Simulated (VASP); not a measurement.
# CuSe (P4/nmm) in VASP: notebook, part 2 of 2

VASP 6.6.1.

### 3 Relaxation of volume and atoms at fixed shape, r2SCAN

This run uses another cell than the first one, of 19.37 Å³/atom.

File POSCAR:

```
CuSe
1.0
    3.7745800000      0.0000000000      0.0000000000
    0.0000000000      3.7745800000      0.0000000000
    0.0000000000      0.0000000000      5.4383400000
Cu Se
2 2
Direct
    0.0000000000      0.0000000000      0.0000000000
    0.5000000000      0.5000000000      0.0000000000
    0.5000000000      0.0000000000      0.7230000000
    0.0000000000      0.5000000000      0.2770000000
```

File INCAR.step1:

```
SYSTEM = CuSe
PREC = Accurate ; ENCUT = 600
ISMEAR = -1 ; SIGMA = 0.02
LREAL = .False. ; LASPH = .True.
NELM = 80 ; GGA = PE
ALGO = Normal ; EDIFF = 1E-4
LWAVE = .True. ; LCHARG = .False.
```

File INCAR.step2:

```
SYSTEM = CuSe
PREC = Accurate ; ENCUT = 600
EDIFF = 1E-6 ; ISMEAR = -1
SIGMA = 0.02 ; LREAL = .False.
LASPH = .True. ; NELM = 80
ALGO = Normal ; ISIF = 8
LWAVE = .False. ; LCHARG = .False.
METAGGA = R2SCAN ; LMIXTAU = .True.
IBRION = 2 ; NSW = 80
EDIFFG = -0.03 ; ISTART = 1
```

File KPOINTS:

```
regular mesh
0
Gamma
  5 5 3
  0 0 0
```

Potentials or basis: VASP PAW PBE potentials, release 64 (Cu, Se).

Run with:

```console
$ cat potpaw_PBE.64/Cu/POTCAR potpaw_PBE.64/Se/POTCAR > POTCAR
$ cp INCAR.step1 INCAR
$ mpirun -np 1 vasp_std > vasp.out
$ cp INCAR.step2 INCAR
$ mpirun -np 1 vasp_std > vasp.out
```

OUTCAR:

```text
SYSTEM = CuSe
   PREC = Accurate
   ENCUT = 600
   EDIFF = 1E-6
   ISMEAR = -1
   LREAL = .False.
   LASPH = .True.
   NELM = 80
   ISIF = 8
   METAGGA = R2SCAN
   IBRION = 2
   NSW = 80
   EDIFFG = -0.03
   ISTART = 1

 ion  position               nearest neighbor table
   1  0.000  0.000  0.000-   3 2.41   4 2.41   4 2.41   3 2.41   2 2.67   2 2.67   2 2.67   2 2.67

   2  0.500  0.500  0.000-   3 2.41   4 2.41   3 2.41   4 2.41   1 2.67   1 2.67   1 2.67   1 2.67

   3  0.500  0.000  0.723-   1 2.41   2 2.41   2 2.41   1 2.41
   4  0.000  0.500  0.277-   1 2.41   2 2.41   1 2.41   2 2.41

  LATTYP: Found a simple tetragonal cell.
 ALAT       =     3.7745800000
 C/A-ratio  =     1.4407801663

  Lattice vectors:

 A1 = (   3.7745800000,   0.0000000000,   0.0000000000)
 A2 = (   0.0000000000,   3.7745800000,   0.0000000000)
 A3 = (   0.0000000000,   0.0000000000,   5.4383400000)

Analysis of symmetry for initial positions (statically):
=====================================================================
 Subroutine PRICEL returns:
 Original cell was already a primitive cell.

 Routine SETGRP: Setting up the symmetry group for a
 simple tetragonal supercell.

 Subroutine GETGRP returns: Found 16 space group operations
 (whereof  8 operations were pure point group operations)
 out of a pool of 16 trial point group operations.

The static configuration has the point symmetry D_2d.
 The point group associated with its full space group is D_4h.

Analysis of symmetry for dynamics (positions and initial velocities):
=====================================================================
 Subroutine PRICEL returns:
 Original cell was already a primitive cell.

 Routine SETGRP: Setting up the symmetry group for a
 simple tetragonal supercell.

 Subroutine GETGRP returns: Found 16 space group operations
 (whereof  8 operations were pure point group operations)
 out of a pool of 16 trial point group operations.

The dynamic configuration has the point symmetry D_2d.
 The point group associated with its full space group is D_4h.

 Subroutine INISYM returns: Found 16 space group operations
 (whereof  8 operations are pure point group operations),
 and found     1 'primitive' translations

----------------------------------------------------------------------------------------

                                     Primitive cell

  volume of cell :      77.4825

  direct lattice vectors                    reciprocal lattice vectors
     3.774580000  0.000000000  0.000000000     0.264930138  0.000000000  0.000000000
     0.000000000  3.774580000  0.000000000     0.000000000  0.264930138  0.000000000
     0.000000000  0.000000000  5.438340000     0.000000000  0.000000000  0.183879640

  length of vectors
     3.774580000  3.774580000  5.438340000     0.264930138  0.264930138  0.183879640

  position of ions in fractional coordinates (direct lattice)
     0.000000000  0.000000000  0.000000000
     0.500000000  0.500000000  0.000000000
     0.500000000  0.000000000  0.723000000
     0.000000000  0.500000000  0.277000000

  ion indices of the primitive-cell ions
   primitive index   ion index
                 1           1
                 2           2
                 3           3
                 4           4

----------------------------------------------------------------------------------------

 KPOINTS: regular mesh

Automatic generation of k-mesh.
 Grid dimensions read from file:
 generate k-points for:    5    5    3

 Generating k-lattice:

  Cartesian coordinates                     Fractional coordinates (reciprocal lattice)
     0.052986028  0.000000000  0.000000000     0.200000000  0.000000000  0.000000000
     0.000000000  0.052986028  0.000000000     0.000000000  0.200000000  0.000000000
     0.000000000  0.000000000  0.061293213     0.000000000  0.000000000  0.333333333

  Length of vectors
     0.052986028  0.052986028  0.061293213

  Shift w.r.t. Gamma in fractional coordinates (k-lattice)
     0.000000000  0.000000000  0.000000000

 Subroutine IBZKPT returns following result:
 ===========================================

 Found     12 irreducible k-points:

 Following reciprocal coordinates:
            Coordinates               Weight
  0.000000  0.000000  0.000000      1.000000
  0.200000  0.000000  0.000000      4.000000
  0.400000  0.000000  0.000000      4.000000
  0.200000  0.200000  0.000000      4.000000
  0.400000  0.200000  0.000000      8.000000
  0.400000  0.400000  0.000000      4.000000
  0.000000  0.000000  0.333333      2.000000
  0.200000  0.000000  0.333333      8.000000
  0.400000  0.000000  0.333333      8.000000
  0.200000  0.200000  0.333333      8.000000
  0.400000  0.200000  0.333333     16.000000
  0.400000  0.400000  0.333333      8.000000
   k-points           NKPTS =     12   k-points in BZ     NKDIM =     12   number of bands    NBANDS=     21
   number of dos      NEDOS =    301   number of ions     NIONS =      4
   total plane-waves  NPLWV =  43200
   dimension x,y,z NGX =    30 NGY =   30 NGZ =   48
   dimension x,y,z NGXF=    60 NGYF=   60 NGZF=   96
   ions per type =               2   2
   NGX,Y,Z   is equivalent  to a cutoff of  13.21, 13.21, 14.67 a.u.
   NGXF,Y,Z  is equivalent  to a cutoff of  26.43, 26.43, 29.35 a.u.
 SYSTEM =  CuSe
   PREC   = accura    normal or accurate (medium, high low for compatibility)
   ISTART =      1    job   : 0-new  1-cont  2-samecut
   ICHARG =      0    charge: 1-file 2-atom 10-const
   ISPIN  =      1    spin polarized calculation?
   LNONCOLLINEAR =      F non collinear calculations
   LSORBIT =      F    spin-orbit coupling
   LASPH  =      T    aspherical Exc in radial PAW
   ENCUT  =  600.0 eV  44.10 Ry    6.64 a.u.   7.54  7.54 10.86*2*pi/ulx,y,z
   NELM   =     80;   NELMIN=  2; NELMDL=  0     # of ELM steps
   EDIFF  = 0.1E-05   stopping-criterion for ELM
   LREAL  =      F    real-space projection
   EDIFFG = -.3E-01   stopping-criterion for IOM
   NSW    =     80    number of steps for IOM
   IBRION =      2    ionic relax: 0-MD 1-quasi-New 2-CG
   NFREE  =      1    steps in history (QN), initial steepest desc. (CG)
   ISIF   =      8    stress and relaxation
   ISYM   =      2    0-nonsym 1-usesym 2-fastsym
   POTIM  = 0.5000    time-step for ionic-motion
   TEBEG  =    0.0;   TEEND  =   0.0 temperature during run
   PSTRESS=    0.0 pullay stress
   NELECT =      34.0000    total number of electrons
   NUPDOWN=      -1.0000    fix difference up-down
   EMIN   =  10.00;   EMAX   =-10.00  energy-range for DOS
   EFERMI =   0.00;   METHOD = LEGACY
   ISMEAR =    -1;   SIGMA  =   0.02  broadening in eV -4-tet -1-fermi 0-gaus
   EFERMI_NEDOS =   21; number of points for ismear=-14 and -15
   IALGO  =     38    algorithm
   IMIX   =      4    mixing-type and parameters
     AMIX     =   0.40;   BMIX     =  1.00
     AMIX_MAG =   1.60;   BMIX_MAG =  1.00
  volume/ion in A,a.u.               =      19.37       130.72
  Fermi-wavevector in a.u.,A,eV,Ry     =   1.244037  2.350889 21.056755  1.547628
  Thomas-Fermi vector in A             =   2.378321
   LORBIT       =      0    0 simple, 1 ext, 2 COOP (PROOUT), +10 PAW based schemes
   METAGGA = R2SCAN    functional components
   LHFCALC =     F    Hartree Fock is set to
   AEXX    =    0.0000 exact exchange contribution
   IVDW    =     0    specifies the selected vdW correction
   LEPSILON=     F    determine dielectric tensor
   LRPA    =     F    only Hartree local field effects (RPA)
 conjugate gradient relaxation of ions
 non-spin polarized calculation
  energy-cutoff  :      600.00
  volume of cell :       77.48
 maximum number of plane-waves:      2614
 NGX is ok and might be reduce to    30
   NGX = 15   NGY = 15   NGZ = 21

--------------------------------------- Ionic step        1  -------------------------------------------

 number of electron      33.9999999 magnetization

 Free energy of the ion-electron system (eV)
  ---------------------------------------------------
  ext. energy  EPLUGINS =         0.00000000
  ---------------------------------------------------
  free energy    TOTEN  =       -50.79630147 eV

  energy without entropy =      -50.78645867  energy(sigma->0) =      -50.79138007

------------------------ aborting loop because EDIFF is reached ----------------------------------------

  FORCE on cell =-STRESS in cart. coord.  units (eV):
  Direction    XX          YY          ZZ          XY          YZ          ZX
  --------------------------------------------------------------------------------------
  -------------------------------------------------------------------------------------
  Total        0.2325614      0.2325614     -0.1027506      0.0000000      0.0000000      0.0000000
  in kB        4.8088882      4.8088882     -2.1246692      0.0000000      0.0000000      0.0000000
  external PRESSURE =       2.4977024 kB  Pullay stress =       0.0000000 kB
[... 137 lines left out ...]
  energy  without entropy=      -50.7872783717  energy(sigma->0) =      -50.79214446

--------------------------------------- Ionic step        5  -------------------------------------------

 number of electron      33.9999993 magnetization

 Free energy of the ion-electron system (eV)
  ---------------------------------------------------
  ext. energy  EPLUGINS =         0.00000000
  ---------------------------------------------------
  free energy    TOTEN  =       -50.79761772 eV

  energy without entropy =      -50.78804531  energy(sigma->0) =      -50.79283152

 E-fermi :   3.5993     XC(G=0): -10.6015

 val. band max:        3.5831181808   @ k =   0.4000   0.0000   0.3333
 cond. band min:       3.6068586409   @ k =   0.4000   0.2000   0.3333
 fundamental gap:      0.0237404601
 Fermi energy:         3.5992589315

 k-point     1 :       0.0000    0.0000    0.0000
  band No.  band energies     occupation
      1     -10.8891      2.00000
      2      -9.4941      2.00000
      3      -2.2383      2.00000
      4      -0.5863      2.00000
      5      -0.5462      2.00000
      6      -0.5462      2.00000
[... 308 lines left out ...]
  FREE ENERGIE OF THE ION-ELECTRON SYSTEM (eV)
  ---------------------------------------------------
  free  energy   TOTEN  =       -50.7976177180 eV

  energy  without entropy=      -50.7880453145  energy(sigma->0) =      -50.79283152

 reached required accuracy - stopping structural energy minimisation
```

Wall time 12 min (1 thread of Intel Xeon 8259CL, shared host); peak memory 0.23 GiB.

Results:

```
Free energy                           : -50.7976 eV
Relaxed volume                        : 19.58 Å³/atom
Relaxed cell                          : a = 3.788 Å, b = 3.788 Å, c = 5.458 Å, α = 90.00°, β = 90.00°, γ = 90.00°
Space group after relaxing (to 0.1 Å) : P4/nmm (No. 129)
Energy gained by relaxing             : 0.3 meV/atom
Ionic steps                           : 5
Pressure after relaxing               : 0.0 GPa
Largest force after relaxing          : 0.010 eV/Å
Band gap on the k mesh                : zero (bands 17 and 18 overlap by 2.34 eV)
```

Forces on the atoms (eV/Å):
```
Cu   0.000  0.000  0.000
Cu   0.000  0.000  0.000
Se   0.000  0.000  0.010
Se   0.000  0.000 -0.010
```

Stress tensor (GPa, compression positive):
```
 0.20  0.00  0.00
 0.00  0.20  0.00
 0.00  0.00 -0.32
```

Step by step:
```tsv
step	energy change (eV)	largest force (eV/Å)	pressure (GPa)	volume (Å³)
1	0.0000	0.0212	0.25	77.48
2	-0.0004	0.0604	-0.08	77.82
3	-0.0004	0.0602	-0.05	77.81
4	-0.0007	0.0498	0.04	77.94
5	-0.0013	0.0099	0.03	78.34
```

Final structure:
```
Cu Se
1.0
     3.78844    0.00000    0.00000
     0.00000    3.78844    0.00000
     0.00000    0.00000    5.45831
Cu Se
2 2
Direct
  0.00000 0.00000 0.00000
  0.50000 0.50000 0.00000
  0.50000 0.00000 0.72560
  0.00000 0.50000 0.27440
```

Levels at points of the mesh, in eV from the Fermi level:
```tsv
k point	band 15	band 16	band 17	band 18	band 19	band 20
(0.00, 0.00, 0.00)	-1.55	0.36	1.18	1.18	3.31	4.58
```

Caveat: the k points lie up to 0.38 Å⁻¹ apart in the final cell, too coarse for converged energies and pressures of a metal; the PAW data sets were made with another functional, which shifts forces and pressure a little.

The gap in the log of VASP goes by the Fermi energy; the results here count the filled bands.